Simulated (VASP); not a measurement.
# Li2S (Fm-3m) in VASP: vibrations by perturbation theory with LDA

Aim: the vibrations by perturbation theory of Li2S with LDA.

All numbers are computed with VASP 6.6.1; they aren't measurements. Logs are shortened: lines on timing, memory, paths and dates and some standing lists are left out, and cuts for length are marked.

**1. The cell of the first run**

Symmetry: Fm-3m, No. 225, cubic system. The conventional cell has a = 5.567 Å, b = 5.567 Å, c = 5.567 Å, α = 90.00°, β = 90.00°, γ = 90.00°. Li (site symmetry -43m) has 4 S at 2.41 Å and 6 Li at 2.78 Å within 3.2 Å. Within 3.2 Å of S (site symmetry m-3m) lie 8 Li at 2.41 Å.

**2. Vibrations by perturbation theory, LDA**

The input, INCAR:

```
SYSTEM = Li2S
ALGO     = Normal         ! electronic algorithm
EDIFF    = 1E-8           ! SCF threshold, eV
ENCUT    = 750            ! plane-wave cutoff, eV
GGA      = CA             ! functional
GGA_COMPAT= .FALSE.      
IBRION   = 8              ! ionic algorithm
ISIF     = 2              ! what is computed and relaxed
ISMEAR   = 0              ! smearing method
LASPH    = .TRUE.         ! aspherical terms in the spheres
LCHARG   = .FALSE.        ! write CHGCAR
LEPSILON = .TRUE.         ! dielectric tensor by DFPT
LREAL    = .FALSE.        ! projectors in reciprocal space
LWAVE    = .FALSE.        ! write WAVECAR
NBANDS   = 13             ! bands
NELM     = 120            ! most SCF steps
NSW      = 1              ! ionic steps
PREC     = Accurate       ! precision mode
SIGMA    = 0.01           ! smearing width, eV
```

The input, KPOINTS:

```
k-points
0
G
  8 8 8
  0 0 0
```

The input, POSCAR:

```
Li2S
1.0
   -2.7836226417      0.0000000000      2.7836226417
    0.0000000000      2.7836226417      2.7836226417
   -2.7836226417      2.7836226417      0.0000000000
Li S
2 1
Direct
    0.7500000000      0.7500000000      0.7500000000
    0.2500000000      0.2500000000      0.2500000000
    0.0000000000      0.0000000000      0.0000000000
```

Potentials or basis: VASP PAW LDA potentials, release 64 (Li_sv, S).

Started as:

```console
> cat potpaw_LDA.64/Li_sv/POTCAR potpaw_LDA.64/S/POTCAR > POTCAR
> mpirun -np 1 vasp_std > vasp.out
```

OUTCAR:

```text
SYSTEM = Li2S
   EDIFF = 1E-8
   ENCUT = 750
   GGA = CA
   IBRION = 8
   ISIF = 2
   ISMEAR = 0
   LASPH = .TRUE.
   LEPSILON = .TRUE.
   LREAL = .FALSE.
   NELM = 120
   NSW = 1
   PREC = Accurate

 ion  position               nearest neighbor table
   1  0.750  0.750  0.750-   3 2.41   3 2.41   3 2.41   3 2.41
   2  0.250  0.250  0.250-   3 2.41   3 2.41   3 2.41   3 2.41
   3  0.000  0.000  0.000-   1 2.41   1 2.41   1 2.41   1 2.41   2 2.41   2 2.41   2 2.41   2 2.41

  LATTYP: Found a face centered cubic cell.
 ALAT       =     5.5672452834

  Lattice vectors:

 A1 = (  -2.7836226417,   0.0000000000,   2.7836226417)
 A2 = (   0.0000000000,   2.7836226417,   2.7836226417)
 A3 = (  -2.7836226417,   2.7836226417,   0.0000000000)

Analysis of symmetry for initial positions (statically):
=====================================================================
 Subroutine PRICEL returns:
 Original cell was already a primitive cell.

 Routine SETGRP: Setting up the symmetry group for a
 face centered cubic supercell.

 Subroutine GETGRP returns: Found 48 space group operations
 (whereof 48 operations were pure point group operations)
 out of a pool of 48 trial point group operations.

The static configuration has the point symmetry O_h .

Analysis of symmetry for dynamics (positions and initial velocities):
=====================================================================
 Subroutine PRICEL returns:
 Original cell was already a primitive cell.

 Routine SETGRP: Setting up the symmetry group for a
 face centered cubic supercell.

 Subroutine GETGRP returns: Found 48 space group operations
 (whereof 48 operations were pure point group operations)
 out of a pool of 48 trial point group operations.

The dynamic configuration has the point symmetry O_h .

 Subroutine INISYM returns: Found 48 space group operations
 (whereof 48 operations are pure point group operations),
 and found     1 'primitive' translations

----------------------------------------------------------------------------------------

                                     Primitive cell

  volume of cell :      43.1381

  direct lattice vectors                    reciprocal lattice vectors
    -2.783622642  0.000000000  2.783622642    -0.179622048 -0.179622048  0.179622048
     0.000000000  2.783622642  2.783622642     0.179622048  0.179622048  0.179622048
    -2.783622642  2.783622642  0.000000000    -0.179622048  0.179622048 -0.179622048

  length of vectors
     3.936636892  3.936636892  3.936636892     0.311114513  0.311114513  0.311114513

  position of ions in fractional coordinates (direct lattice)
     0.750000000  0.750000000  0.750000000
     0.250000000  0.250000000  0.250000000
     0.000000000  0.000000000  0.000000000

  ion indices of the primitive-cell ions
   primitive index   ion index
                 1           1
                 2           2
                 3           3

----------------------------------------------------------------------------------------

 KPOINTS: k-points

Automatic generation of k-mesh.
 Grid dimensions read from file:
 generate k-points for:    8    8    8

 Generating k-lattice:

  Cartesian coordinates                     Fractional coordinates (reciprocal lattice)
[... 543 lines left out ...]

------------------------ aborting loop because EDIFF is reached ----------------------------------------

--------------------------------------- Ionic step        3  -------------------------------------------

------------------------ aborting loop because EDIFF is reached ----------------------------------------

 PIEZOELECTRIC TENSOR FIELD DIRECTION 3  (e Angst)
 -----------------------------------------------------------------------------
    -0.00017  0.00000  0.00000           ( -0.00000  0.00000 -0.00000)
     0.00000 -0.00017 -0.00000           (  0.00000 -0.00000 -0.00000)
     0.00000 -0.00000 -0.00114           ( -0.00000 -0.00000  0.00000)

 PIEZOELECTRIC TENSOR FIELD DIRECTION 3  (C/m^2)
 -----------------------------------------------------------------------------
    -0.00006  0.00000  0.00000
     0.00000 -0.00006 -0.00000
     0.00000 -0.00000 -0.00042

[... ionic steps 4 to 9 ...]

--------------------------------------- Ionic step       10  -------------------------------------------

 Free energy of the ion-electron system (eV)
  ---------------------------------------------------
  ---------------------------------------------------
  free energy    TOTEN  =        -0.10816793 eV

  energy without entropy =       -0.10816793

------------------------ aborting loop because EDIFF is reached ----------------------------------------

 INTERNAL STRAIN TENSOR  FOR ION    3  DIRECTION 1   (eV/Angst):
 -----------------------------------------------------------------------------
    -0.00114  0.00000  0.00000
     0.00000 -0.00450  0.00000
     0.00000  0.00000 -0.00450

 MACROSCOPIC STATIC DIELECTRIC TENSOR (including local field effects in DFT)
 ------------------------------------------------------
           4.021700    -0.000000     0.000000
          -0.000000     4.021700    -0.000000
          -0.000000     0.000000     4.021700
 ------------------------------------------------------

 PIEZOELECTRIC TENSOR (including local field effects)  for field in x, y, z        (e  Angst)
          XX          YY          ZZ          XY          YZ          ZX
  --------------------------------------------------------------------------------
  x     0.00000     0.00000     0.00000     0.00000     0.00000     0.00000
  y     0.00000     0.00000     0.00000     0.00000     0.00000     0.00000
  z     0.00000     0.00000     0.00000     0.00000     0.00000     0.00000

 PIEZOELECTRIC TENSOR (including local field effects)  for field in x, y, z        (C/m^2)
          XX          YY          ZZ          XY          YZ          ZX
  --------------------------------------------------------------------------------
  x     0.00000     0.00000     0.00000     0.00000     0.00000     0.00000
  y     0.00000     0.00000     0.00000     0.00000     0.00000     0.00000
  z     0.00000     0.00000     0.00000     0.00000     0.00000     0.00000

 BORN EFFECTIVE CHARGES (including local field effects) (in |e|, cummulative output)
 ---------------------------------------------------------------------------------
 ion    1
    1     0.91542     0.00000     0.00000
    2    -0.00000     0.91542     0.00000
    3    -0.00000    -0.00000     0.91542
 ion    2
    1     0.91542     0.00000     0.00000
    2    -0.00000     0.91542    -0.00000
    3    -0.00000    -0.00000     0.91542
 ion    3
    1    -1.83083     0.00000    -0.00000
    2     0.00000    -1.83083     0.00000
    3    -0.00000     0.00000    -1.83083

 INTERNAL STRAIN TENSOR FOR ION    3 for displacements in x,y,z  (eV/Angst):
          X           Y           Z          XY          YZ          ZX
  --------------------------------------------------------------------------------
  x     0.00000     0.00000     0.00000     0.00000     0.00000     0.00000
  y     0.00000     0.00000     0.00000     0.00000     0.00000     0.00000
  z     0.00000     0.00000     0.00000     0.00000     0.00000     0.00000

 SECOND DERIVATIVES (NOT SYMMETRIZED)
 ------------------------------------
               1X          1Y          1Z          2X          2Y          2Z          3X          3Y          3Z
  1X    -3.191989    0.000000    0.000000    1.007042    0.000000    0.000000    2.184947    0.000000    0.000000
  1Y     0.000000   -3.191989    0.000000    0.000000    1.007042    0.000000    0.000000    2.184947    0.000000
  1Z     0.000000    0.000000   -3.191989    0.000000    0.000000    1.007042    0.000000    0.000000    2.184947
  2X     1.007042    0.000000    0.000000   -3.191989    0.000000    0.000000    2.184947    0.000000    0.000000
  2Y     0.000000    1.007042    0.000000    0.000000   -3.191989    0.000000    0.000000    2.184947    0.000000
  2Z     0.000000    0.000000    1.007042    0.000000    0.000000   -3.191989    0.000000    0.000000    2.184947
  3X     2.245615    0.000000    0.000000    2.245615    0.000000    0.000000   -4.491229    0.000000    0.000000
  3Y     0.000000    2.245615    0.000000    0.000000    2.245615    0.000000    0.000000   -4.491229    0.000000
  3Z     0.000000    0.000000    2.245615    0.000000    0.000000    2.245615    0.000000    0.000000   -4.491229

 Eigenvectors and eigenvalues of the dynamical matrix
 ----------------------------------------------------

   1 f  =   12.099466 THz    76.023189 2PiTHz  403.594755 cm-1    50.039350 meV
             X         Y         Z           dx          dy          dz
     -4.175434  4.175434  4.175434    -0.553376    0.428493    0.100841
     -1.391811  1.391811  1.391811     0.553376   -0.428493   -0.100841
      0.000000  0.000000  0.000000     0.000000    0.000000    0.000000
[... 43 lines left out ...]
   9 f/i=    0.066551 THz     0.418151 2PiTHz    2.219895 cm-1     0.275232 meV
             X         Y         Z           dx          dy          dz
     -4.175434  4.175434  4.175434     0.000000    0.143172    0.366784
     -1.391811  1.391811  1.391811     0.000000    0.143172    0.366784
      0.000000  0.000000  0.000000    -0.000000    0.302037    0.773768

--------------------------------------------------------------------------------------------------------

 MACROSCOPIC STATIC DIELECTRIC TENSOR IONIC CONTRIBUTION
 ------------------------------------------------------
           3.158862    -0.000000    -0.000000
          -0.000000     3.158862    -0.000000
          -0.000000    -0.000000     3.158862
 ------------------------------------------------------

 ELASTIC MODULI CONTR FROM IONIC RELAXATION (kBar)
 Direction    XX          YY          ZZ          XY          YZ          ZX
 --------------------------------------------------------------------------------
 XX          -0.0000     -0.0000     -0.0000     -0.0000      0.0000     -0.0000
 YY          -0.0000     -0.0000     -0.0000     -0.0000      0.0000      0.0000
 ZZ          -0.0000     -0.0000     -0.0000      0.0000      0.0000     -0.0000
 XY          -0.0000     -0.0000      0.0000    -54.7500      0.0000     -0.0000
 YZ           0.0000      0.0000      0.0000      0.0000    -54.7500      0.0000
 ZX          -0.0000      0.0000     -0.0000     -0.0000      0.0000    -54.7500
 --------------------------------------------------------------------------------

 PIEZOELECTRIC TENSOR IONIC CONTR  for field in x, y, z        (C/m^2)
          XX          YY          ZZ          XY          YZ          ZX
  --------------------------------------------------------------------------------
  x    -0.00000     0.00000    -0.00000     0.00000     0.00000    -0.00000
  y    -0.00000    -0.00000    -0.00000    -0.00000    -0.00000    -0.00000
  z    -0.00000     0.00000    -0.00000     0.00000     0.00000    -0.00000
```

Run time: 31 min. Hardware: 1 thread of AMD EPYC 7R43 (Zen 3), shared host; peak memory 0.32 GiB.

What came out:

```yaml
Electronic_dielectric_tensor_diagonal: 4.02
Born_charges_mean_of_the_diagonal: Li +0.92; S -1.83 e
Highest_phonon_frequency_at_Γ_LO-TO_splitting_left_out: 404 cm⁻¹
```

Phonon frequencies in cm⁻¹ (negative: imaginary):
```csv
q point,frequencies
"(0.000, 0.000, 0.000)",-2 -2 -2 351 351 351 404 404 404
```

Electronic dielectric tensor:
```
4.02 0.00 0.00
0.00 4.02 0.00
0.00 0.00 4.02
```

Born effective charge tensors (e):
atom 1, Li
```
0.92 0.00 0.00
0.00 0.92 0.00
0.00 0.00 0.92
```
atom 2, Li
```
0.92 0.00 0.00
0.00 0.92 0.00
0.00 0.00 0.92
```
atom 3, S
```
-1.83  0.00  0.00
 0.00 -1.83  0.00
 0.00  0.00 -1.83
```
